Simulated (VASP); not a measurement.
**CuTe under strain**

How does the pressure of CuTe answer to a change of volume? The bands are shown for each cell. All runs use r2SCAN. Left out of this account: 1 further run (fields: a reference on another mesh). The start is a cell from a database of measured crystal structures.

Program: VASP 6.6.1. Level of theory: r2SCAN, no spin polarisation; plane waves and PAW (Cu, Te). Results are calculated unless marked as measured.

Most raw output is cut from this account.

### Step 1. Set-up

Symmetry: Pmmn, No. 59, orthorhombic system. Conventional cell: a = 3.155 Å, b = 4.092 Å, c = 6.956 Å, α = 90.00°, β = 90.00°, γ = 90.00°. Cu has 4 Te at 2.60 to 2.76 Å and 4 Cu at 2.67 Å nearest. Te has 4 Cu at 2.60 to 2.76 Å and 2 Te at 3.15 Å nearest. Farther neighbours and most contacts between anions are not listed.

Structure file:

```
Cu Te
1.0
     3.15500    0.00000    0.00000
     0.00000    4.09200    0.00000
     0.00000    0.00000    6.95600
Cu Te
2 2
Cartesian
  0.0000 2.0460 3.1490
  1.5775 0.0000 3.8070
  0.0000 0.0000 1.5394
  1.5775 2.0460 5.4166
```

### Step 2. Bands, cell as listed

Levels along the symmetry lines show where the bands peak and cross; KPOINTS_OPT computes them in the converged potential. r2SCAN adds the kinetic-energy density, costs more than a GGA and is run with LASPH.

The input, INCAR:

```
SYSTEM = CuTe
PREC = Accurate
ENCUT = 400
EDIFF = 1E-06
NELM = 100
ISMEAR = -1
SIGMA = 0.05
LREAL = .FALSE.
ALGO = Normal
METAGGA = R2SCAN
LASPH = .TRUE.
NBANDS = 31
LORBIT = 11
LWAVE = .FALSE.
LCHARG = .FALSE.
KPAR = 4
```

The input, POSCAR:

```
CuTe
1.0
    3.1550000000      0.0000000000      0.0000000000
    0.0000000000      4.0920000000      0.0000000000
    0.0000000000      0.0000000000      6.9560000000
Cu Te
2 2
Direct
    0.0000000000      0.5000000000      0.4527000000
    0.5000000000      0.0000000000      0.5473000000
    0.0000000000      0.0000000000      0.2213000000
    0.5000000000      0.5000000000      0.7787000000
```

The input, KPOINTS:

```
Automatic mesh
0
Gamma
10 7 5
0 0 0
```

The input, KPOINTS_OPT:

```
Line mode
16
Line-mode
Reciprocal
  0.00000000   0.00000000   0.00000000 GAMMA
  0.50000000   0.00000000   0.00000000 X

  0.50000000   0.00000000   0.00000000 X
  0.50000000   0.50000000   0.00000000 S

  0.50000000   0.50000000   0.00000000 S
  0.00000000   0.50000000   0.00000000 Y

  0.00000000   0.50000000   0.00000000 Y
  0.00000000   0.00000000   0.00000000 GAMMA

  0.00000000   0.00000000   0.00000000 GAMMA
  0.00000000   0.00000000   0.50000000 Z

  0.00000000   0.00000000   0.50000000 Z
  0.50000000   0.00000000   0.50000000 U

  0.50000000   0.00000000   0.50000000 U
  0.50000000   0.50000000   0.50000000 R

  0.50000000   0.50000000   0.50000000 R
  0.00000000   0.50000000   0.50000000 T

  0.00000000   0.50000000   0.50000000 T
  0.00000000   0.00000000   0.50000000 Z

  0.00000000   0.50000000   0.00000000 Y
  0.00000000   0.50000000   0.50000000 T

  0.50000000   0.00000000   0.50000000 U
  0.50000000   0.00000000   0.00000000 X

  0.50000000   0.50000000   0.00000000 S
  0.50000000   0.50000000   0.50000000 R
```

The projector-augmented-wave data sets are Cu and Te (PBE family, release 64).

Command:

```
mpirun -np 4 vasp_std
```

Elapsed: 3.2 min, on 4 MPI ranks of Intel Xeon Platinum 8375C at 2.90GHz (Ice Lake), shared host; peak memory 1.2 GiB.

This run has no spin polarisation, although Cu can carry a moment. The k-mesh is coarse for a metal. Spin-orbit coupling is off here; with elements this heavy it splits and shifts levels by tenths of an eV or more. The PAW data sets were made with PBE, which is usual practice but a small mismatch for other functionals.

Numbers from this step:

```yaml
scf_cycles: 15
electrons: 34
bands: 31
irreducible_k_points: 72
symmetry_operations: 8
free_energy_toten: -72.7454 eV
energy_at_zero_smearing: -72.7360 eV
fermi_energy: 6.335 eV
pressure: -0.4122 GPa
metallic: yes
```

Electronic bands along the path, in eV, zero at the Fermi level; # counts the bands kept:

```tsv
point	#11	#12	#13	#14	#15	#16	#17	#18
Γ	-2.27	-1.86	-0.94	0.27	2.01	2.02	2.79	3.47
0.47 of the way	-2.25	-1.61	-1.06	-0.56	-0.32	0.56	2.69	3.33
X	-2.36	-2.36	-1.32	-1.32	0.50	0.50	3.53	3.53
0.47 of the way	-2.36	-2.36	-1.36	-1.36	-0.86	-0.86	3.21	3.21
S	-2.13	-2.13	-1.74	-1.74	-1.61	-1.61	2.56	2.56
0.47 of the way	-2.39	-2.39	-1.84	-1.84	-1.06	-1.06	4.38	4.38
Y	-2.35	-2.35	-2.18	-2.18	3.17	3.17	4.56	4.56
0.53 of the way	-2.53	-2.02	-1.56	-1.31	2.39	3.47	3.55	3.57
Γ	-2.27	-1.86	-0.94	0.27	2.01	2.02	2.79	3.47
0.47 of the way	-2.20	-1.86	-1.49	-0.05	2.13	2.57	3.08	3.28
Z	-2.08	-2.03	-1.86	-0.42	2.36	2.89	2.97	3.47
0.47 of the way	-2.25	-1.66	-1.18	-0.81	-0.80	-0.04	3.53	4.27
U	-2.27	-2.27	-0.62	-0.62	0.52	0.52	1.89	1.89
0.53 of the way	-2.33	-2.33	-1.30	-1.30	-0.71	-0.71	2.71	2.71
R	-2.20	-2.20	-1.91	-1.91	-1.49	-1.49	3.83	3.83
0.53 of the way	-2.39	-2.39	-1.45	-1.45	-0.44	-0.44	2.70	2.70
T	-2.35	-2.35	-1.74	-1.74	2.02	2.02	3.19	3.19
0.53 of the way	-2.53	-2.02	-2.00	-1.20	2.70	3.09	3.19	3.45
Z	-2.08	-2.03	-1.86	-0.42	2.36	2.89	2.97	3.47
jump to Y	-2.35	-2.35	-2.18	-2.18	3.17	3.17	4.56	4.56
0.53 of the way	-2.35	-2.35	-2.00	-2.00	2.94	2.94	3.18	3.18
T	-2.35	-2.35	-1.74	-1.74	2.02	2.02	3.19	3.19
jump to U	-2.27	-2.27	-0.62	-0.62	0.52	0.52	1.89	1.89
0.53 of the way	-2.32	-2.32	-1.07	-1.07	0.51	0.51	2.77	2.77
X	-2.36	-2.36	-1.32	-1.32	0.50	0.50	3.53	3.53
jump to S	-2.13	-2.13	-1.74	-1.74	-1.61	-1.61	2.56	2.56
```

Of the projections kept (Cu, Te), the largest for each band there; the rest of the weight can lie on other orbitals:

```tsv
point	#11	#12	#13	#14	#15	#16	#17	#18
Γ	Cu 0.82	Cu 1.00	Te 0.54	Te 0.53	Te 0.88	Te 0.54	Cu 0.77	Te 0.90
X	Cu 0.96	Cu 0.96	Cu 0.81	Cu 0.81	Te 0.58	Te 0.58	Te 0.59	Te 0.59
S	Cu 0.95	Cu 0.95	Cu 0.86	Cu 0.86	Cu 0.66	Cu 0.66	Cu 0.58	Cu 0.58
Y	Cu 1.00	Cu 1.00	Cu 0.95	Cu 0.95	Te 0.91	Te 0.91	Te 0.55	Te 0.55
Γ	Cu 0.82	Cu 1.00	Te 0.54	Te 0.53	Te 0.88	Te 0.54	Cu 0.77	Te 0.90
Z	Cu 0.70	Cu 0.84	Cu 1.00	Cu 0.54	Te 0.86	Cu 0.79	Te 0.90	Te 0.56
```

Force by atom:

```tsv
atom	x (eV/Å)	y (eV/Å)	z (eV/Å)	size
Cu1	0.000	0.000	0.099	0.099
Cu2	0.000	0.000	-0.099	0.099
Te3	0.000	0.000	0.338	0.338
Te4	0.000	0.000	-0.338	0.338
```

There is no gap at this level.

### Step 3. Bands, volume times 1.04

The cell is expanded evenly, with fractional positions held.

INCAR is that of step 2.

The input, POSCAR:

```
CuTe
1.0
    3.1965179191      0.0000000000      0.0000000000
    0.0000000000      4.1458482804      0.0000000000
    0.0000000000      0.0000000000      7.0475368130
Cu Te
2 2
Direct
    0.0000000000      0.5000000000      0.4527000000
    0.5000000000      0.0000000000      0.5473000000
    0.0000000000      0.0000000000      0.2213000000
    0.5000000000      0.5000000000      0.7787000000
```

KPOINTS is that of step 2.

KPOINTS_OPT is that of step 2.

Command:

```
mpirun -np 4 vasp_std
```

The job ended after 3.7 min (4 MPI ranks; peak memory 1.2 GiB).

Numbers from this step:

- SCF cycles: 16
- free energy (TOTEN): -72.7117 eV
- energy at zero smearing: -72.7015 eV
- Fermi energy: 5.835 eV
- pressure: -2.855 GPa

Electronic bands along the path, in eV, zero at the Fermi level; # counts the bands kept:

```tsv
point	#11	#12	#13	#14	#15	#16	#17	#18
Γ	-2.12	-1.75	-0.88	0.26	1.94	1.95	2.80	3.28
0.53 of the way	-2.09	-1.84	-1.03	-0.82	-0.21	0.60	2.81	3.47
X	-2.22	-2.22	-1.23	-1.23	0.48	0.48	3.48	3.48
0.53 of the way	-2.21	-2.21	-1.28	-1.28	-1.01	-1.01	3.10	3.10
S	-2.00	-2.00	-1.64	-1.64	-1.49	-1.49	2.63	2.63
0.53 of the way	-2.20	-2.20	-1.80	-1.80	-0.59	-0.59	4.40	4.40
Y	-2.21	-2.21	-2.04	-2.04	3.01	3.01	4.42	4.42
0.47 of the way	-2.38	-1.93	-1.67	-1.41	2.39	3.27	3.61	3.65
Γ	-2.12	-1.75	-0.88	0.26	1.94	1.95	2.80	3.28
0.47 of the way	-2.05	-1.75	-1.40	-0.03	2.05	2.53	3.06	3.11
Z	-1.94	-1.90	-1.75	-0.38	2.27	2.82	2.87	3.52
0.53 of the way	-2.09	-1.69	-1.20	-1.09	-0.56	0.08	3.70	4.00
U	-2.14	-2.14	-0.59	-0.59	0.49	0.49	1.94	1.94
0.53 of the way	-2.20	-2.20	-1.23	-1.23	-0.65	-0.65	2.74	2.74
R	-2.07	-2.07	-1.76	-1.76	-1.40	-1.40	3.82	3.82
0.53 of the way	-2.25	-2.25	-1.37	-1.37	-0.42	-0.42	2.70	2.70
T	-2.21	-2.21	-1.63	-1.63	2.03	2.03	3.02	3.02
0.47 of the way	-2.37	-1.93	-1.87	-1.20	2.65	2.88	2.96	3.15
Z	-1.94	-1.90	-1.75	-0.38	2.27	2.82	2.87	3.52
jump to Y	-2.21	-2.21	-2.04	-2.04	3.01	3.01	4.42	4.42
0.53 of the way	-2.21	-2.21	-1.87	-1.87	2.91	2.91	3.02	3.02
T	-2.21	-2.21	-1.63	-1.63	2.03	2.03	3.02	3.02
jump to U	-2.14	-2.14	-0.59	-0.59	0.49	0.49	1.94	1.94
0.53 of the way	-2.18	-2.18	-1.00	-1.00	0.48	0.48	2.76	2.76
X	-2.22	-2.22	-1.23	-1.23	0.48	0.48	3.48	3.48
jump to S	-2.00	-2.00	-1.64	-1.64	-1.49	-1.49	2.63	2.63
```

Of the projections kept (Cu, Te), the largest for each band there; the rest of the weight can lie on other orbitals:

```tsv
point	#11	#12	#13	#14	#15	#16	#17	#18
Γ	Cu 0.82	Cu 1.00	Te 0.53	Te 0.52	Te 0.89	Te 0.54	Cu 0.78	Te 0.90
X	Cu 0.96	Cu 0.96	Cu 0.81	Cu 0.81	Te 0.58	Te 0.58	Te 0.59	Te 0.59
S	Cu 0.95	Cu 0.95	Cu 0.86	Cu 0.86	Cu 0.66	Cu 0.66	Cu 0.58	Cu 0.58
Y	Cu 1.00	Cu 1.00	Cu 0.95	Cu 0.95	Te 0.91	Te 0.91	Te 0.55	Te 0.55
Γ	Cu 0.82	Cu 1.00	Te 0.53	Te 0.52	Te 0.89	Te 0.54	Cu 0.78	Te 0.90
Z	Cu 0.70	Cu 0.84	Cu 1.00	Cu 0.54	Te 0.87	Te 0.90	Cu 0.80	Te 0.58
```

Force by atom:

```tsv
atom	x (eV/Å)	y (eV/Å)	z (eV/Å)	size
Cu1	0.000	0.000	0.104	0.104
Cu2	0.000	0.000	-0.104	0.104
Te3	0.000	0.000	0.649	0.649
Te4	0.000	0.000	-0.649	0.649
```

 The pressure is -2.86 GPa.

Between step 2 and this run (cell volume +4.0 %) the value for the pressure moves from -0.412 GPa to -2.86 GPa.

### Step 4. Bands, volume times 1.08

INCAR is that of step 3.

The input, POSCAR:

```
CuTe
1.0
    3.2369844671      0.0000000000      0.0000000000
    0.0000000000      4.1983329443      0.0000000000
    0.0000000000      0.0000000000      7.1367556110
Cu Te
2 2
Direct
    0.0000000000      0.5000000000      0.4527000000
    0.5000000000      0.0000000000      0.5473000000
    0.0000000000      0.0000000000      0.2213000000
    0.5000000000      0.5000000000      0.7787000000
```

KPOINTS is that of step 3.

KPOINTS_OPT is that of step 3.

Command:

```
mpirun -np 4 vasp_std
```

Elapsed: 3.9 min, on 4 MPI ranks; peak memory 1.3 GiB; 15 min of CPU time.

This step gave:

```yaml
free_energy_toten: -72.6276 eV
energy_at_zero_smearing: -72.6167 eV
fermi_energy: 5.373 eV
pressure: -4.952 GPa
```

Electronic bands along the path, in eV, zero at the Fermi level; # counts the bands kept:

```tsv
point	#11	#12	#13	#14	#15	#16	#17	#18
Γ	-1.98	-1.65	-0.83	0.25	1.87	1.90	2.80	3.11
0.53 of the way	-1.97	-1.74	-0.99	-0.76	-0.20	0.57	2.74	3.50
X	-2.09	-2.09	-1.14	-1.14	0.45	0.45	3.43	3.43
0.53 of the way	-2.09	-2.09	-1.20	-1.20	-0.94	-0.94	3.09	3.09
S	-1.89	-1.89	-1.54	-1.54	-1.38	-1.38	2.69	2.69
0.53 of the way	-2.07	-2.07	-1.68	-1.68	-0.57	-0.57	4.28	4.28
Y	-2.08	-2.08	-1.91	-1.91	2.86	2.86	4.28	4.28
0.53 of the way	-2.24	-1.79	-1.36	-1.15	2.20	3.11	3.33	3.48
Γ	-1.98	-1.65	-0.83	0.25	1.87	1.90	2.80	3.11
0.53 of the way	-1.90	-1.65	-1.42	-0.08	2.01	2.59	2.91	3.12
Z	-1.81	-1.78	-1.65	-0.34	2.19	2.69	2.86	3.54
0.47 of the way	-1.99	-1.47	-1.04	-0.70	-0.68	0.00	3.48	3.98
U	-2.02	-2.02	-0.56	-0.56	0.47	0.47	1.99	1.99
0.47 of the way	-2.06	-2.06	-1.05	-1.05	-0.45	-0.45	2.60	2.60
R	-1.95	-1.95	-1.63	-1.63	-1.33	-1.33	3.80	3.80
0.53 of the way	-2.12	-2.12	-1.30	-1.30	-0.40	-0.40	2.70	2.70
T	-2.08	-2.08	-1.53	-1.53	2.04	2.04	2.87	2.87
0.47 of the way	-2.23	-1.82	-1.75	-1.11	2.53	2.81	2.87	3.09
Z	-1.81	-1.78	-1.65	-0.34	2.19	2.69	2.86	3.54
jump to Y	-2.08	-2.08	-1.91	-1.91	2.86	2.86	4.28	4.28
0.47 of the way	-2.08	-2.08	-1.79	-1.79	2.87	2.87	3.09	3.09
T	-2.08	-2.08	-1.53	-1.53	2.04	2.04	2.87	2.87
jump to U	-2.02	-2.02	-0.56	-0.56	0.47	0.47	1.99	1.99
0.47 of the way	-2.05	-2.05	-0.87	-0.87	0.46	0.46	2.61	2.61
X	-2.09	-2.09	-1.14	-1.14	0.45	0.45	3.43	3.43
jump to S	-1.89	-1.89	-1.54	-1.54	-1.38	-1.38	2.69	2.69
```

Of the projections kept (Cu, Te), the largest for each band there; the rest of the weight can lie on other orbitals:

```tsv
point	#11	#12	#13	#14	#15	#16	#17	#18
Γ	Cu 0.82	Cu 1.00	Te 0.52	Te 0.52	Te 0.90	Te 0.54	Cu 0.79	Te 0.91
X	Cu 0.96	Cu 0.96	Cu 0.81	Cu 0.81	Te 0.58	Te 0.58	Te 0.59	Te 0.59
S	Cu 0.95	Cu 0.95	Cu 0.86	Cu 0.86	Cu 0.66	Cu 0.66	Cu 0.58	Cu 0.58
Y	Cu 1.00	Cu 1.00	Cu 0.95	Cu 0.95	Te 0.92	Te 0.92	Te 0.55	Te 0.55
Γ	Cu 0.82	Cu 1.00	Te 0.52	Te 0.52	Te 0.90	Te 0.54	Cu 0.79	Te 0.91
Z	Cu 0.70	Cu 0.84	Cu 1.00	Cu 0.55	Te 0.88	Te 0.90	Cu 0.81	Te 0.60
```

Force by atom:

```tsv
atom	x (eV/Å)	y (eV/Å)	z (eV/Å)	size
Cu1	0.000	0.000	0.112	0.112
Cu2	0.000	0.000	-0.112	0.112
Te3	0.000	0.000	0.908	0.908
Te4	0.000	0.000	-0.908	0.908
```

 The pressure is -4.95 GPa.

For the pressure, step 2 gave -0.412 GPa; this run, with cell volume +8.0 %, gives -4.95 GPa.

### Step 5. Bands, sheared, principal strains -1.1, -0.2, +1.3 %

The cell is sheared at fixed volume, which lowers its symmetry.

INCAR is that of step 4.

The input, POSCAR:

```
CuTe
1.0
    3.1603570000      0.0162690000      0.0167670000
    0.0211010000      4.0609620000      0.0295580000
    0.0369670000      0.0502450000      6.9980320000
Cu Te
2 2
Direct
    0.0000000000      0.5000000000      0.4527000000
    0.5000000000      0.0000000000      0.5473000000
    0.0000000000      0.0000000000      0.2213000000
    0.5000000000      0.5000000000      0.7787000000
```

KPOINTS is that of step 4.

The input, KPOINTS_OPT:

```
Line mode
16
Line-mode
Reciprocal
  0.00000000  -0.50000000   0.00000000 X
  0.00000000   0.00000000   0.00000000 GAMMA

  0.00000000   0.00000000   0.00000000 GAMMA
 -0.50000000   0.00000000   0.00000000 Y

 -0.50000000  -0.50000000   0.00000000 L
  0.00000000   0.00000000   0.00000000 GAMMA

  0.00000000   0.00000000   0.00000000 GAMMA
  0.00000000   0.00000000  -0.50000000 Z

  0.00000000  -0.50000000  -0.50000000 N
  0.00000000   0.00000000   0.00000000 GAMMA

  0.00000000   0.00000000   0.00000000 GAMMA
 -0.50000000   0.00000000  -0.50000000 M

 -0.50000000  -0.50000000  -0.50000000 R
  0.00000000   0.00000000   0.00000000 GAMMA
```

Command:

```
mpirun -np 4 vasp_std
```

Run time: 6 min. Hardware: 4 MPI ranks; peak memory 2.1 GiB.

The path and its labels are those of the sheared lattice, so a letter need not mean the same point as in the unstrained cell.

Numbers from this step:

```
SCF cycles              : 15
irreducible k-points    : 176
symmetry operations     : 2
free energy (TOTEN)     : -72.7434 eV
energy at zero smearing : -72.7335 eV
Fermi energy            : 6.344 eV
pressure                : -0.4005 GPa
```

Electronic bands along the path, in eV, zero at the Fermi level; # counts the bands kept:

```tsv
point	#11	#12	#13	#14	#15	#16	#17	#18
X	-2.36	-2.35	-2.20	-2.16	3.14	3.15	4.36	4.61
0.53 of the way	-2.53	-2.03	-1.56	-1.31	2.36	3.42	3.46	3.59
Γ	-2.22	-1.87	-0.97	0.28	1.96	2.02	2.91	3.41
0.47 of the way	-2.25	-1.63	-1.02	-0.59	-0.37	0.58	2.68	3.44
Y	-2.39	-2.38	-1.38	-1.33	0.53	0.55	3.35	3.56
jump to L	-2.17	-2.15	-1.77	-1.75	-1.66	-1.60	2.48	2.56
0.47 of the way	-2.39	-2.31	-1.49	-1.40	-0.83	-0.75	3.83	4.02
Γ	-2.22	-1.87	-0.97	0.28	1.96	2.02	2.91	3.41
0.47 of the way	-2.15	-1.87	-1.53	-0.02	2.09	2.63	3.14	3.23
Z	-2.09	-2.02	-1.87	-0.39	2.31	2.92	3.00	3.53
jump to N	-2.36	-2.35	-1.81	-1.70	1.88	2.06	3.14	3.19
0.53 of the way	-2.53	-2.03	-1.98	-0.94	2.45	2.57	3.30	4.36
Γ	-2.22	-1.87	-0.97	0.28	1.96	2.02	2.91	3.41
0.47 of the way	-2.25	-1.50	-1.16	-0.94	-0.44	0.35	3.14	3.62
M	-2.29	-2.29	-0.71	-0.61	0.53	0.58	1.74	1.90
jump to R	-2.24	-2.22	-1.93	-1.91	-1.52	-1.49	3.66	3.82
0.47 of the way	-2.32	-2.31	-1.77	-1.27	-1.17	-0.29	3.34	4.32
Γ	-2.22	-1.87	-0.97	0.28	1.96	2.02	2.91	3.41
```

Of the projections kept (Cu, Te), the largest for each band there; the rest of the weight can lie on other orbitals:

```tsv
point	#11	#12	#13	#14	#15	#16	#17	#18
X	Cu 1.00	Cu 1.00	Cu 0.96	Cu 0.95	Te 0.91	Te 0.92	Te 0.54	Te 0.55
Γ	Cu 0.79	Cu 1.00	Te 0.54	Te 0.53	Te 0.87	Te 0.56	Cu 0.76	Te 0.90
Y	Cu 0.96	Cu 0.96	Cu 0.81	Cu 0.80	Te 0.59	Te 0.59	Te 0.59	Te 0.59
L	Cu 0.95	Cu 0.95	Cu 0.86	Cu 0.86	Cu 0.66	Cu 0.66	Cu 0.62	Cu 0.58
Γ	Cu 0.79	Cu 1.00	Te 0.54	Te 0.53	Te 0.87	Te 0.56	Cu 0.76	Te 0.90
Z	Cu 0.84	Cu 0.67	Cu 1.00	Cu 0.52	Te 0.86	Te 0.88	Cu 0.75	Te 0.57
```

Force by atom:

```tsv
atom	x (eV/Å)	y (eV/Å)	z (eV/Å)	size
Cu1	-0.002	-0.065	0.124	0.140
Cu2	0.002	0.065	-0.124	0.140
Te3	0.031	0.095	0.359	0.372
Te4	-0.031	-0.095	-0.359	0.372
```

 The pressure is -0.40 GPa, and the symmetry operations fall from 8 to 2.

### Step 6. Bands, volume times 0.96

The cell is compressed evenly, with fractional positions held.

INCAR is that of step 5.

The input, POSCAR:

```
CuTe
1.0
    3.1123596378      0.0000000000      0.0000000000
    0.0000000000      4.0366959233      0.0000000000
    0.0000000000      0.0000000000      6.8619884756
Cu Te
2 2
Direct
    0.0000000000      0.5000000000      0.4527000000
    0.5000000000      0.0000000000      0.5473000000
    0.0000000000      0.0000000000      0.2213000000
    0.5000000000      0.5000000000      0.7787000000
```

KPOINTS is that of step 5.

The input, KPOINTS_OPT:

```
Line mode
16
Line-mode
Reciprocal
  0.00000000   0.00000000   0.00000000 GAMMA
  0.50000000   0.00000000   0.00000000 X

  0.50000000   0.00000000   0.00000000 X
  0.50000000   0.50000000   0.00000000 S

  0.50000000   0.50000000   0.00000000 S
  0.00000000   0.50000000   0.00000000 Y

  0.00000000   0.50000000   0.00000000 Y
  0.00000000   0.00000000   0.00000000 GAMMA

  0.00000000   0.00000000   0.00000000 GAMMA
  0.00000000   0.00000000   0.50000000 Z

  0.00000000   0.00000000   0.50000000 Z
  0.50000000   0.00000000   0.50000000 U

  0.50000000   0.00000000   0.50000000 U
  0.50000000   0.50000000   0.50000000 R

  0.50000000   0.50000000   0.50000000 R
  0.00000000   0.50000000   0.50000000 T

  0.00000000   0.50000000   0.50000000 T
  0.00000000   0.00000000   0.50000000 Z

  0.00000000   0.50000000   0.00000000 Y
  0.00000000   0.50000000   0.50000000 T

  0.50000000   0.00000000   0.50000000 U
  0.50000000   0.00000000   0.00000000 X

  0.50000000   0.50000000   0.00000000 S
  0.50000000   0.50000000   0.50000000 R
```

Command:

```
mpirun -np 4 vasp_std
```

Elapsed: 4.2 min, on 4 MPI ranks; peak memory 1.2 GiB; 17 min of CPU time.

This step gave:

```yaml
irreducible_k_points: 72
symmetry_operations: 8
free_energy_toten: -72.7154 eV
energy_at_zero_smearing: -72.7069 eV
fermi_energy: 6.876 eV
pressure: 2.801 GPa
```

The electronic bands at the labelled points (eV, zero at the Fermi level; # counts the bands kept):

```tsv
point	#11	#12	#13	#14	#15	#16	#17	#18
Γ	-2.44	-1.99	-0.99	0.27	2.08	2.08	2.79	3.67
0.47 of the way	-2.40	-1.70	-1.14	-0.57	-0.34	0.60	2.76	3.31
X	-2.52	-2.52	-1.43	-1.43	0.53	0.53	3.58	3.58
0.47 of the way	-2.51	-2.51	-1.47	-1.47	-0.93	-0.93	3.23	3.23
S	-2.27	-2.27	-1.86	-1.86	-1.74	-1.74	2.49	2.49
0.47 of the way	-2.55	-2.55	-1.98	-1.98	-1.11	-1.11	4.48	4.48
Y	-2.50	-2.50	-2.33	-2.33	3.35	3.35	4.72	4.72
0.47 of the way	-2.71	-2.19	-1.92	-1.61	2.61	3.66	3.70	3.92
Γ	-2.44	-1.99	-0.99	0.27	2.08	2.08	2.79	3.67
0.53 of the way	-2.35	-1.99	-1.70	-0.15	2.25	2.66	3.21	3.41
Z	-2.24	-2.18	-1.99	-0.47	2.46	2.90	3.12	3.40
0.47 of the way	-2.39	-1.77	-1.25	-0.87	-0.87	-0.06	3.55	4.38
U	-2.42	-2.42	-0.66	-0.66	0.55	0.55	1.83	1.83
0.47 of the way	-2.47	-2.47	-1.24	-1.24	-0.59	-0.59	2.50	2.50
R	-2.35	-2.35	-2.07	-2.07	-1.58	-1.58	3.86	3.86
0.47 of the way	-2.63	-2.63	-1.60	-1.60	-0.79	-0.79	2.90	2.90
T	-2.50	-2.50	-1.86	-1.86	2.00	2.00	3.37	3.37
0.53 of the way	-2.70	-2.15	-2.15	-1.31	2.83	3.21	3.25	3.52
Z	-2.24	-2.18	-1.99	-0.47	2.46	2.90	3.12	3.40
jump to Y	-2.50	-2.50	-2.33	-2.33	3.35	3.35	4.72	4.72
0.53 of the way	-2.51	-2.51	-2.14	-2.14	2.97	2.97	3.36	3.36
T	-2.50	-2.50	-1.86	-1.86	2.00	2.00	3.37	3.37
jump to U	-2.42	-2.42	-0.66	-0.66	0.55	0.55	1.83	1.83
0.47 of the way	-2.46	-2.46	-1.08	-1.08	0.54	0.54	2.60	2.60
X	-2.52	-2.52	-1.43	-1.43	0.53	0.53	3.58	3.58
jump to S	-2.27	-2.27	-1.86	-1.86	-1.74	-1.74	2.49	2.49
```

Of the projections kept (Cu, Te), the largest for each band there; the rest of the weight can lie on other orbitals:

```tsv
point	#11	#12	#13	#14	#15	#16	#17	#18
Γ	Cu 0.82	Cu 1.00	Te 0.55	Te 0.53	Te 0.54	Te 0.87	Cu 0.76	Te 0.90
X	Cu 0.96	Cu 0.96	Cu 0.81	Cu 0.81	Te 0.58	Te 0.58	Te 0.59	Te 0.59
S	Cu 0.94	Cu 0.94	Cu 0.85	Cu 0.85	Cu 0.66	Cu 0.66	Cu 0.58	Cu 0.58
Y	Cu 1.00	Cu 1.00	Cu 0.95	Cu 0.95	Te 0.91	Te 0.91	Te 0.55	Te 0.55
Γ	Cu 0.82	Cu 1.00	Te 0.55	Te 0.53	Te 0.54	Te 0.87	Cu 0.76	Te 0.90
Z	Cu 0.70	Cu 0.84	Cu 1.00	Cu 0.53	Te 0.85	Cu 0.78	Te 0.90	Te 0.54
```

Force by atom:

```tsv
atom	x (eV/Å)	y (eV/Å)	z (eV/Å)	size
Cu1	0.000	0.000	0.111	0.111
Cu2	0.000	0.000	-0.111	0.111
Te3	0.000	0.000	-0.033	0.033
Te4	0.000	0.000	0.033	0.033
```

 The pressure is 2.80 GPa.

For the pressure, step 2 gave -0.412 GPa; this run, with cell volume -4.0 %, gives 2.80 GPa.

[end of part 1 of 2]

[Lines on the potential files, build, host, timing and source positions are cut from VASP's logs without a mark.]

[Logs are printed without paths, hosts, clocks, repeated set-up lines and the standing remarks that a program may print on its own settings, such as how far it seeks lower states.]

[Hosts, paths, dates, database ids (printed as entryN), source tags and the programs' standing remarks are cut or masked in the printed files.]

[A measured line is paired with the nearest computed mode of its activity, which favours agreement.]

[In band tables of VASP the shares of atoms and orbitals are scaled to a sum of 1 inside the atoms' spheres.]
